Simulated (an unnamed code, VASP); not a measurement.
## KI: VASP beside the unnamed code

One calculation is typed for both programs; each brings its own data sets and cutoff. How far apart do they land? The cell is taken from a series of VASP runs on this material, whose earlier steps may have relaxed, scaled or displaced it; both programs get it as it stands.

Method: plane waves, with VASP 6.6.1 beside it; single point at LDA, band structure at LDA, spin-orbit coupling and band structure at LDA, in the unnamed code.

### Step 1. Set-up

The structure is cubic, space group Pm-3m (No. 221). Conventional cell: a = 4.291 Å, b = 4.291 Å, c = 4.291 Å, α = 90.00°, β = 90.00°, γ = 90.00°. Nearest to K lie 8 I at 3.72 Å. Nearest to I lie 8 K at 3.72 Å. Farther neighbours and most contacts between anions are not listed.

Coordinates:

```cif
data_structure
_symmetry_space_group_name_H-M 'P 1'
_symmetry_Int_Tables_number 1
_cell_length_a 4.2912
_cell_length_b 4.2912
_cell_length_c 4.2912
_cell_angle_alpha 90.000
_cell_angle_beta 90.000
_cell_angle_gamma 90.000
_cell_volume 79.02
loop_
_atom_site_label
_atom_site_type_symbol
_atom_site_fract_x
_atom_site_fract_y
_atom_site_fract_z
_atom_site_occupancy
K1 K 0.00000 0.00000 0.00000 1
I2 I 0.50000 0.50000 0.50000 1
```

### Step 2. The unnamed code: single point, LDA

The unnamed code runs on its default PAW (the set named soft_2) files.

With cell and atoms fixed, the geometry can't cause a difference; cores, projectors, grids and the points listed under the comparison can.

input.yaml

```yaml
crystal:
  lattice:
    - [4.291197, 0.0, 0.0]
    - [0.0, 4.291197, 0.0]
    - [0.0, 0.0, 4.291197]
  atoms:
    - { symbol: K, position: [0.0, 0.0, 0.0] }
    - { symbol: I, position: [0.5, 0.5, 0.5] }
hamiltonian:
  xc: lda
  pseudopotentials: { kind: paw }
kpoints:
  mp_grid: { grid: [6, 6, 6] }
scf:
  occupations: { method: gaussian, width: 0.02 }
  n_extra_bands: 4
output:
  forces: true
  stress: true
  eigenvalues: true
  write_density: true
  write_potential: true
  elf: true
  volumetric_format: npy
```

On the command line:

```bash
$ dft run input.yaml --threads 2 --pin off --max-ram 4608MiB --backend cpu --events-out ev --progress --plain --runs-dir out
```

Numbers of over 12 decimals in the logs are rounded to 6 here.

What it wrote:

```text
scf.n_extra_bands = 4 over 13 filled bands (N_el = 26.0): the run solves 17 bands
Engine: dft, aarch64-unknown-linux-gnu
Pseudopotentials: kind: paw
Pseudopotential: K, paw, valence charge 9, recommended cutoff 420 eV (normal), K.paw
Pseudopotential: I, paw, valence charge 17, recommended cutoff 420 eV (normal), I.paw
Functional definition: SPW92
  exchange = slater_x
  correlation = pw_c
Crystal: 2 atoms, lattice volume = 79.020 Å³
Basis set: ecut = 420 eV, 1551 PW (Γ)
Bands: 17, of which v1, the nominal top of the filled ones, is band 13 counted from 1 (12 counted from 0)
Symmetry: 48 space group operations
Space group: Pm-3m (ITA 221), of the structure as read, at distance tolerance 4.3e-5 Å
k-points: 20 of 216
Non-local potential: K, projectors of the file, l = 0: 3, l = 1: 2, l = 2: 2
Non-local potential: I, projectors of the file, l = 0: 2, l = 1: 2, l = 2: 2, l = 3: 2
PAW form: soft (Blöchl's): semilocal exchange-correlation on the pseudo side does not see the compensation charge
PAW frozen core: K, regenerated for the run's functional, and the local potential with it (the file was generated under x = pbe(κ = 0.804, μ = 0.219515), c = pbe(β = 0.066725))
PAW frozen core: I, regenerated for the run's functional, and the local potential with it (the file was generated under x = pbe(κ = 0.804, μ = 0.219515), c = pbe(β = 0.066725))
PAW one-centre angular grid: K, 110 points (default); XC on 64 Gauss nodes
PAW one-centre angular grid: I, 590 points (default); XC on 64 Gauss nodes
Initial density: superposition of atomic densities (neutral atoms: chi_scale 0, normalization atom), corrected by the library's trained network
Initial wavefunctions: pseudopotential atomic-orbital guess
Functional: x = slater, c = lda
SCF iter   1: F=—  HF=-8854.979643 eV  |F-HF|=—  |Δ(HF+E_count)|=         —  Δρ=4.60e-3  dr2=8.86e-3  ethr=1.77e-3  ⟨swp⟩=7.9  Hψ=2044  notcnv=0
preconditioner: auto → Resta (q_TF=auto, 2.267 Å⁻¹)  ε∞=2.4  [insulator: Δε(μ)=2.958 eV  Ē_g=13.448 eV  σ=0.020 eV  W_gap=1.00  n_scr=18 (ndim 8)  ℏωp=15.6 eV  f_vac=0.059  D(μ)=0.00/eV (n_scr^D=0)  ε∞_Penn≈2.4]
SCF iter   2: F=—  HF=-8854.977025 eV  |F-HF|=—  |Δ(HF+E_count)|=   2.62e-3  Δρ=2.49e-3  dr2=2.78e-3  ethr=3.41e-5  ⟨swp⟩=2.0  Hψ=724  notcnv=0
SCF iter   3: F=—  HF=-8854.976707 eV  |F-HF|=—  |Δ(HF+E_count)|=   3.19e-4  Δρ=3.50e-4  dr2=1.07e-4  ethr=1.07e-5  ⟨swp⟩=2.9  Hψ=636  notcnv=0
SCF iter   4: F=—  HF=-8854.976648 eV  |F-HF|=—  |Δ(HF+E_count)|=   5.87e-5  Δρ=7.83e-5  dr2=6.42e-6  ethr=4.12e-7  ⟨swp⟩=2.0  Hψ=600  notcnv=0
SCF iter   5: F=—  HF=-8854.976651 eV  |F-HF|=—  |Δ(HF+E_count)|=   3.55e-6  Δρ=2.47e-5  dr2=7.57e-7  ethr=2.47e-8  ⟨swp⟩=2.6  Hψ=613  notcnv=0
SCF iter   6: F=-8854.976651 eV  HF=-8854.976651 eV  |F-HF|=9.81e-9  |Δ(HF+E_count)|=   9.41e-8  Δρ=3.33e-6  dr2=1.57e-8  ethr=3.85e-10  ⟨swp⟩=10.7  Hψ=2623  notcnv=0
SCF 1 converged in 6 iterations: F = -8854.976651 eV  dr2 = 1.57e-8
  greatest PAW one-centre occupation: 1.000 electrons in one spin orbital (limit 2), on the I atom at site 1 (counted from 0), in its partial waves of l = 2
SCF converged after 6 iterations
Free energy (F): -8854.976651 eV
Harris-Foulkes:  -8854.976651 eV  (|F-HF|=9.81e-9)
Internal energy: -8854.976651 eV  (E = F + TS)
E sigma→0 (E₀):  -8854.976651 eV
Fermi energy:    5.096334 eV
--- Per-component energies (eV) ---
  E_band       = -501.818502
  E_kinetic    = 443.030627
  E_local      = -2653.620469  (includes V_loc(G=0)·N_el)
  E_nonlocal   = -69.997451
  E_hartree    = 1261.010751
  E_xc         = -260.225140
  E_vxc        = -292.144230  (∫ρ·V_xc dr)
  E_paw        = -5403.123988  (= ΣΔE_a)
  E_vpaw       = -451.114024  (= ΣTr[D̂ρ^β])
  E_aug_tail   = 0.000057  (compensation charges beyond the density's cutoff)
  E_ewald      = -2173.089753
  E_core_change = 1.038715  (= ΣΔE_core)
  E_smearing   = -0.000000  (= −TS)
  E_closure    = -0.000000  (closes the sum)
  Σ components = -8854.976651   (vs F -8854.976651, Δ=0.00e0)
--- Forces (eV/Å), atoms counted from 1 ---
  atom   1  K     -0.00000000    -0.00000000     0.00000000
  atom   2  I      0.00000000     0.00000000     0.00000000
  max |Σ_I F_I| component: 6.18e-30 eV/Å
--- Stress (GPa, compression-positive) ---
       -1.711115      -0.000000       0.000000
       -0.000000      -1.711115       0.000000
        0.000000       0.000000      -1.711115
  P = ⅓ Tr σ = -1.7111 GPa (-17.111 kbar)
--- Band table (eV; the first three rows and the last of 20) ---
  k-point 0: bands = [... 9 lower, -7.6666, 3.2340, 3.2340, 3.2340, 6.5896, 8.1671, 8.1671, 11.8445]
  k-point 1: bands = [... 9 lower, -7.5848, 2.5597, 3.2520, 3.2520, 7.1923, 8.3644, 8.8306, 11.7526]
  k-point 2: bands = [... 9 lower, -7.4258, 1.6224, 3.2879, 3.2879, 8.1683, 8.9329, 10.0794, 11.5156]
  k-point 19: bands = [... 9 lower, -7.1516, 1.9113, 1.9113, 1.9113, 9.0239, 9.0239, 9.0239, 12.2418]
```

Elapsed: 1.4 s, on 2 threads of Arm Neoverse V2, shared host; peak memory 0.31 GiB; 2.2 s of CPU time.

The run ends at a pressure of -1.71 GPa.

### Step 3. VASP: single point, LDA

The same cell, functional (in two slightly different forms), mesh and smearing now go to VASP, with its own data sets and cutoff.

Lines of VASP's logs that name or quote its potential files are left out.

INCAR

```
SYSTEM = KI
PREC = Accurate
ENCUT = 400
EDIFF = 1E-08
NELM = 100
ISMEAR = 0
SIGMA = 0.02
LREAL = .FALSE.
ALGO = Normal
GGA = CA
NBANDS = 14
LORBIT = 11
LWAVE = .FALSE.
LCHARG = .FALSE.
KPAR = 4
```

POSCAR

```
KI
1.0
    4.2911970000      0.0000000000      0.0000000000
    0.0000000000      4.2911970000      0.0000000000
    0.0000000000      0.0000000000      4.2911970000
K I
1 1
Direct
    0.0000000000      0.0000000000      0.0000000000
    0.5000000000      0.5000000000      0.5000000000
```

KPOINTS

```
Automatic mesh
0
Gamma
6 6 6
0 0 0
```

KPOINTS_OPT

```
points round the band edges
26
Reciprocal
  0.5000000000   0.5000000000   0.0000000000 1
  0.0000000000   0.0000000000   0.0000000000 1
  0.4945362783   0.5000000000   0.0000000000 1
  0.5054637217   0.5000000000   0.0000000000 1
  0.5000000000   0.4945362783   0.0000000000 1
  0.5000000000   0.5054637217   0.0000000000 1
  0.5000000000   0.5000000000  -0.0054637217 1
  0.5000000000   0.5000000000   0.0054637217 1
  0.4795110436   0.5000000000   0.0000000000 1
  0.5204889564   0.5000000000   0.0000000000 1
  0.5000000000   0.4795110436   0.0000000000 1
  0.5000000000   0.5204889564   0.0000000000 1
  0.5000000000   0.5000000000  -0.0204889564 1
  0.5000000000   0.5000000000   0.0204889564 1
 -0.0054637217   0.0000000000   0.0000000000 1
  0.0054637217   0.0000000000   0.0000000000 1
  0.0000000000  -0.0054637217   0.0000000000 1
  0.0000000000   0.0054637217   0.0000000000 1
  0.0000000000   0.0000000000  -0.0054637217 1
  0.0000000000   0.0000000000   0.0054637217 1
 -0.0204889564   0.0000000000   0.0000000000 1
  0.0204889564   0.0000000000   0.0000000000 1
  0.0000000000  -0.0204889564   0.0000000000 1
  0.0000000000   0.0204889564   0.0000000000 1
  0.0000000000   0.0000000000  -0.0204889564 1
  0.0000000000   0.0000000000   0.0204889564 1
```

Potentials, in the order of the species: K_sv and I (LDA family, release 64).

On the command line:

```bash
$ mpirun -np 4 vasp_std
```

What it wrote:

```text
[banner, memory and clock lines left out]
running    4 mpi-ranks, on    1 nodes
 distrk:  each k-point on    1 cores,    4 groups
 distr:  one band on    1 cores,    1 groups

 POSCAR found type information on POSCAR K I
 POSCAR found :  2 types and       2 ions
 LDA part: xc-table for (Slater(with rela. corr.)+CA(PZ))
 , standard interpolation
 POSCAR, INCAR and KPOINTS ok, starting setup
 FFT: planning ... GRIDC
 FFT: planning ... GRID_SOFT
 FFT: planning ... GRID
 WAVECAR not read
 entering main loop
       N       E                     dE             d eps       ncg     rms          rms(c)
DAV:   1     0.804162060277E+02    0.80416E+02   -0.56605E+03   560   0.799E+02
DAV:   2    -0.158320559642E+01   -0.81999E+02   -0.77077E+02   718   0.221E+02
DAV:   3    -0.600068366929E+01   -0.44175E+01   -0.44029E+01   798   0.432E+01
DAV:   4    -0.616886976921E+01   -0.16819E+00   -0.16814E+00   848   0.860E+00
DAV:   5    -0.617087242430E+01   -0.20027E-02   -0.20026E-02   804   0.919E-01    0.285E+00
DAV:   6    -0.607691921130E+01    0.93953E-01   -0.62385E-02   662   0.198E+00    0.206E+00
DAV:   7    -0.605103454528E+01    0.25885E-01   -0.71801E-02   712   0.170E+00    0.794E-01
DAV:   8    -0.605063271400E+01    0.40183E-03   -0.13608E-02   646   0.908E-01    0.209E-01
DAV:   9    -0.605055548968E+01    0.77224E-04   -0.81457E-04   776   0.199E-01    0.853E-02
DAV:  10    -0.605052722180E+01    0.28268E-04   -0.15496E-04   712   0.901E-02    0.349E-02
DAV:  11    -0.605052451108E+01    0.27107E-05   -0.15591E-05   752   0.216E-02    0.127E-02
DAV:  12    -0.605052476649E+01   -0.25540E-06   -0.11185E-06   692   0.619E-03    0.275E-02
DAV:  13    -0.605052462829E+01    0.13819E-06   -0.47542E-07   662   0.395E-03    0.417E-03
DAV:  14    -0.605052462433E+01    0.39618E-08   -0.26238E-08   776   0.110E-03
   1 F= -.60505246E+01 E0= -.60505246E+01  d E =-.868247E-47
 Start KPOINTS_OPT (optional k-point list driver)
k-point batch [1-20\26]
       N       E                     dE             ncg
DAV:   1    -0.134533655496E+04   -0.72958E+04      560
DAV:   2    -0.292347477408E+04   -0.15781E+04      698
DAV:   3    -0.301181542612E+04   -0.88341E+02      762
DAV:   4    -0.301530751794E+04   -0.34921E+01      858
DAV:   5    -0.301535249959E+04   -0.44982E-01      768
DAV:   6    -0.301535428645E+04   -0.17869E-02      828
DAV:   7    -0.301535430123E+04   -0.14787E-04      796
DAV:   8    -0.301535430166E+04   -0.42575E-06      836
DAV:   9    -0.301535430167E+04   -0.72678E-08      630
k-point batch [21-26\26]
       N       E                     dE             ncg
DAV:   1     0.340142954220E+04   -0.53424E+03      168
DAV:   2     0.291811559012E+04   -0.48331E+03      216
DAV:   3     0.289264477662E+04   -0.25471E+02      230
DAV:   4     0.289155207200E+04   -0.10927E+01      254
DAV:   5     0.289154229109E+04   -0.97809E-02      236
DAV:   6     0.289154200103E+04   -0.29006E-03      256
DAV:   7     0.289154199869E+04   -0.23425E-05      224
DAV:   8     0.289154199861E+04   -0.79932E-07      244
DAV:   9     0.289154199860E+04   -0.14279E-08      180
```

Parts of OUTCAR (step 3):

```text
ion  position               nearest neighbor table
   1  0.000  0.000  0.000-
   2  0.500  0.500  0.500-

  LATTYP: Found a simple cubic cell.
 ALAT       =     4.2911970000

 Subroutine GETGRP returns: Found 48 space group operations
 (whereof 48 operations were pure point group operations)

The static configuration has the point symmetry O_h .

 Found     20 irreducible k-points:

   k-points           NKPTS =     20   k-points in BZ     NKDIM =     20   number of bands    NBANDS=     14

   dimension x,y,z NGX =    28 NGY =   28 NGZ =   28
   dimension x,y,z NGXF=    56 NGYF=   56 NGZF=   56

   ENCUT  =  400.0 eV  29.40 Ry    5.42 a.u.   7.00  7.00  7.00*2*pi/ulx,y,z

   NELECT =      16.0000    total number of electrons

 k-points in reciprocal lattice and weights: Automatic mesh
   0.00000000  0.00000000  0.00000000       0.005
   0.16666667  0.00000000  0.00000000       0.028
   0.33333333  0.00000000  0.00000000       0.028
   0.50000000  0.00000000  0.00000000       0.014
   0.16666667  0.16666667  0.00000000       0.056
   0.33333333  0.16666667  0.00000000       0.111
   0.50000000  0.16666667  0.00000000       0.056
   0.33333333  0.33333333  0.00000000       0.056
   0.50000000  0.33333333  0.00000000       0.056
[...]
0.50000000  0.50000000  0.33333333       0.028
   0.50000000  0.50000000  0.50000000       0.005

 average (electrostatic) potential at core
       1 -35.3064       2 -94.1713

 E-fermi :   0.8765

 k-point     1 :       0.0000    0.0000    0.0000
  band No.  band energies     occupation
    ...
      4     -12.0048      2.00000
      5     -10.5503      2.00000
      6       0.3065      2.00000
      7       0.3065      2.00000
      8       0.3065      2.00000
      9       3.6739      0.00000
     10       5.2233      0.00000
     11       5.2233      0.00000
     12       8.9221      0.00000
     13       8.9221      0.00000
    ...

 k-point     2 :       0.1667    0.0000    0.0000
  band No.  band energies     occupation
    ...
      4     -12.0017      2.00000
      5     -10.4682      2.00000
      6      -0.3691      2.00000
      7       0.3245      2.00000
      8       0.3245      2.00000
      9       4.2749      0.00000
     10       5.4206      0.00000
     11       5.8898      0.00000
     12       8.8270      0.00000
     13       8.8270      0.00000
    ...

 k-point     3 :       0.3333    0.0000    0.0000
  band No.  band energies     occupation
    ...
      4     -11.9955      2.00000
      5     -10.3083      2.00000
      6      -1.3087      2.00000
      7       0.3604      2.00000
      8       0.3604      2.00000
      9       5.2478      0.00000
     10       5.9899      0.00000
     11       7.1489      0.00000
     12       8.5658      0.00000
     13       8.8088      0.00000
    ...

  Total       -0.8283292     -0.8283292     -0.8283292      0.0000000      0.0000000     -0.0000000
  in kB      -16.7949290    -16.7949290    -16.7949290      0.0000000      0.0000000     -0.0000000
  external PRESSURE =     -16.7949290 kB  Pullay stress =       0.0000000 kB

  energy-cutoff  :      400.00
  volume of cell :       79.02
      direct lattice vectors                 reciprocal lattice vectors
     4.291197000  0.000000000  0.000000000     0.233035211  0.000000000  0.000000000
     0.000000000  4.291197000  0.000000000     0.000000000  0.233035211  0.000000000
     0.000000000  0.000000000  4.291197000     0.000000000  0.000000000  0.233035211

 POSITION                                       TOTAL-FORCE (eV/Angst)
 -----------------------------------------------------------------------------------
      0.00000      0.00000      0.00000         0.000000      0.000000      0.000000
      2.14560      2.14560      2.14560         0.000000      0.000000      0.000000
 -----------------------------------------------------------------------------------
    total drift:                               -0.000000      0.000000      0.000000

  FREE ENERGIE OF THE ION-ELECTRON SYSTEM (eV)
  ---------------------------------------------------
  free  energy   TOTEN  =        -6.0505246243 eV

  energy  without entropy=       -6.0505246243  energy(sigma->0) =       -6.05052462

 total charge
# of ion       s       p       d       tot
------------------------------------------
    1        1.954   5.552   0.021   7.527
    2        1.502   2.823   0.003   4.328
--------------------------------------------------
tot          3.456   8.375   0.024  11.855

[... 3 further parts left out ...]
```

The run ends at a pressure of -1.68 GPa.

### Step 4. Comparison

Known differences besides the potentials themselves: the two LDA forms differ slightly; the data sets hold 26 valence electrons in the unnamed code (default PAW (the set named soft_2) files) and 16 in VASP; the cutoff is 420 eV in the unnamed code and 400 eV in VASP; VASP's log shows a relativistic correction to its local exchange, the unnamed code's none. Total energies have different zeros and are not compared.

Both answers:

| quantity | unnamed code | VASP | difference |
| --- | --- | --- | --- |
| pressure (GPa) | -1.71 | -1.68 | -0.03 |
| gap on the k mesh (eV) | 2.987 | 2.997 | -0.011 |

A gap on the mesh is an upper bound, since the band edges may lie between its points. The unnamed code's pressure holds a Pulay correction of 0.02 GPa; VASP's holds none.

(Continued in part 2 of 2.)

[Lines on the potential files, build, host, timing and source positions are cut from VASP's logs without a mark.]

[Logs are printed without paths, hosts, clocks, repeated set-up lines and the standing remarks that a program may print on its own settings, such as how far it seeks lower states.]

[Hosts, paths, dates, database ids (printed as entryN), source tags and the programs' standing remarks are cut or masked in the printed files.]
